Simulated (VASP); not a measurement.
# InSe: molecular dynamics, part 4 of 6

How do the atoms of InSe move at these temperatures? The start is a cell from a database of measured crystal structures.

VASP 6.6.1; LDA; plane waves and PAW (In, Se).

So far. Step 2 (Relax the host): The run ended after 20 ionic steps, 1.814 eV below its first step, once forces and stress met EDIFFG = -0.02. Step 3 (Relax the host again, on a new basis): The start already met the threshold, so nothing moved.

The database entry behind the starting cell differs from later determinations by our own check (c about 1.7 % long), so it need not match the best structure at ambient conditions.

### Step 4. Molecular dynamics, ensemble langevin, n steps 150 (continued)

The trajectory, sampled:

| time (fs) | T (K) | potential (meV/atom) |
| --- | --- | --- |
| 2.0 | 1184 | 0.0 |
| 22.0 | 995 | 27.6 |
| 42.0 | 753 | 77.1 |
| 62.0 | 931 | 89.8 |
| 82.0 | 943 | 90.4 |
| 102.0 | 907 | 94.3 |
| 122.0 | 971 | 105.4 |
| 142.0 | 863 | 117.3 |
| 160.0 | 780 | 139.5 |
| 180.0 | 970 | 158.2 |
| 200.0 | 1138 | 145.7 |
| 220.0 | 1115 | 135.3 |
| 240.0 | 1103 | 151.5 |
| 260.0 | 985 | 147.7 |
| 280.0 | 930 | 129.6 |
| 300.0 | 1216 | 112.5 |

Mean square displacement at the end: In 0.21 Å², Se 0.46 Å².

Positions (Å) and forces (eV/Å) at 300.0 fs:

```xyz
32
Lattice="7.972 0.000 0.000 -3.986 6.904 0.000 0.000 0.000 16.427" Properties=species:S:1:pos:R:3:forces:R:3 pbc="T T T"
In    1.935    1.135   14.049   -0.455    1.777   -0.502
In    0.103    4.559   14.025    0.032   -0.906   -0.946
In    5.682    1.470   13.841    0.106    0.674   -0.110
In    4.270    5.006   13.725   -0.108    0.904   -0.625
In   -0.346    2.215    5.496    0.641   -0.169   -0.316
In   -1.956    5.487    5.572   -0.135    0.142   -0.575
In    3.988    2.111    5.044   -0.333   -0.236    0.795
In    1.450    5.632    6.025    0.767   -0.188   -1.075
In    2.355    1.056   11.392   -0.209    0.416   -1.559
In   -0.082    4.646   10.958   -1.080   -1.103    1.154
In    5.967    1.761   11.122    0.984   -0.541    0.270
In    4.055    5.221   10.866    0.042    0.531    0.290
In    0.042    1.837    2.660   -0.359    0.399    0.185
In   -1.554    5.996    2.842   -0.334   -0.172    0.295
In    4.166    2.430    2.425    0.705    0.609   -0.024
In    2.252    5.804    2.937   -1.126    0.353    1.157
Se    1.946    1.036    6.604   -0.287    0.465   -0.147
Se   -0.321    4.667    8.094   -0.523   -0.889    1.366
Se    5.727    1.201    6.905   -0.139   -0.005    0.241
Se    3.945    4.277    6.471   -0.457    0.571    0.361
Se   -0.207    1.798   15.428    0.095    0.681   -0.048
Se   -1.418    6.101   15.358   -0.181   -1.324    1.401
Se    3.694    2.989   15.083    0.095   -1.182    0.557
Se    2.009    6.047   14.756    0.446   -0.614    0.191
Se    2.233    1.317    1.277   -0.884   -0.543   -0.334
Se    0.230    4.368    1.973    0.234   -0.319   -0.590
Se    5.633    0.792    1.051    0.534   -0.128    0.047
Se    4.241    5.025    1.649    0.848   -0.448   -0.715
Se    0.571    2.241    9.206    0.009   -1.050   -0.176
Se   -2.097    6.291    8.792   -0.409    1.369    0.623
Se    3.962    2.802   10.063   -0.517   -0.252   -0.658
Se    1.584    6.156    9.984    2.006    1.193   -0.514
```

Numbers from this step:

```yaml
electronic_cycles: 618
electrons: 144
mean_temperature_over_the_second_half: 999.8 K
mean_potential_energy_over_the_second_half: -3.685 eV/atom
```

Second half of the stage. Pair distribution g(r) against r; read off at these points:

```
r (Å)  In-In  In-Se  Se-Se
 0.04      0      0      0
 0.21      0      0      0
 0.47      0      0      0
 0.64      0      0      0
 0.90      0      0      0
 1.07      0      0      0
 1.24      0      0      0
 1.50      0      0      0
 1.67      0      0      0
 1.84      0      0      0
 2.10      0      0      0
 2.27      0  0.033      0
 2.53  0.405   3.60  0.027
 2.70   1.56   4.17  0.024
 2.87  0.753   1.53   0.23
 3.13  0.458   1.05  0.617
 3.30  0.317  0.135   1.71
 3.47   0.43   0.05   1.48
 3.73   1.75  0.335   2.59
 3.81   2.23  0.291   2.58
 3.90   1.86  0.369   2.53
 4.16   1.88  0.689   2.02
 4.33   2.00   0.87   1.64
 4.50   1.22   1.04  0.699
 4.76   1.59   1.26   0.64
 4.93   1.33   1.01  0.334
 5.10  0.949  0.929  0.312
 5.36  0.499   1.18  0.349
 5.44  0.746  0.906  0.443
 5.53  0.576   1.05  0.655
 5.79  0.356   1.76  0.809
 5.96  0.287   1.89  0.311
```

Beyond half the shortest lattice vector, 4.0 Å, g(r) counts periodic images.

From every step, with the plain mean of all displacements taken off; figures from the saved frames alone differ a little. Table of mean square displacement by time:

```csv
time (fs),In (Å²),Se (Å²)
10,0.0018,0.004
20,0.0067,0.0147
30,0.014,0.0299
40,0.0234,0.0462
50,0.0337,0.0595
60,0.0442,0.0709
70,0.0555,0.0846
80,0.0637,0.100
90,0.0691,0.116
100,0.0747,0.131
110,0.082,0.147
120,0.0899,0.162
130,0.0975,0.175
140,0.107,0.189
150,0.116,0.205
160,0.125,0.221
170,0.131,0.238
180,0.133,0.261
190,0.134,0.277
200,0.138,0.290
210,0.146,0.299
220,0.160,0.301
230,0.177,0.303
240,0.193,0.309
250,0.205,0.318
260,0.211,0.335
270,0.214,0.356
280,0.215,0.388
290,0.214,0.426
```

Wall times in the study that this comes from, which may hold more runs than are used here (VASP, LDA, InSe), all on 4 MPI ranks of Intel Xeon Platinum 8259CL at 2.50GHz (Skylake/Cascade Lake), shared host:

| run | atoms | k-mesh | cutoff | wall time |
| --- | --- | --- | --- | --- |
| cell relaxation | 8 | 5×5×2 | 350 eV | 5.7 min |
| cell relaxation | 8 | 6×6×2 | 350 eV | 32 s |
| dynamics of 150 steps | 32 | 1×1×1 | 220 eV | 18 min |
| dynamics of 200 steps | 32 | 1×1×1 | 220 eV | 14 min |

[end of part 4 of 6]

[Lines on the potential files, build, host, timing and source positions are cut from VASP's logs without a mark.]

[Logs are printed without paths, hosts, clocks, repeated set-up lines and the standing remarks that a program may print on its own settings, such as how far it seeks lower states.]

[Hosts, paths, dates, database ids (printed as entryN), source tags and the programs' standing remarks are cut or masked in the printed files.]

[Runs that stopped without an error message from VASP are left out.]
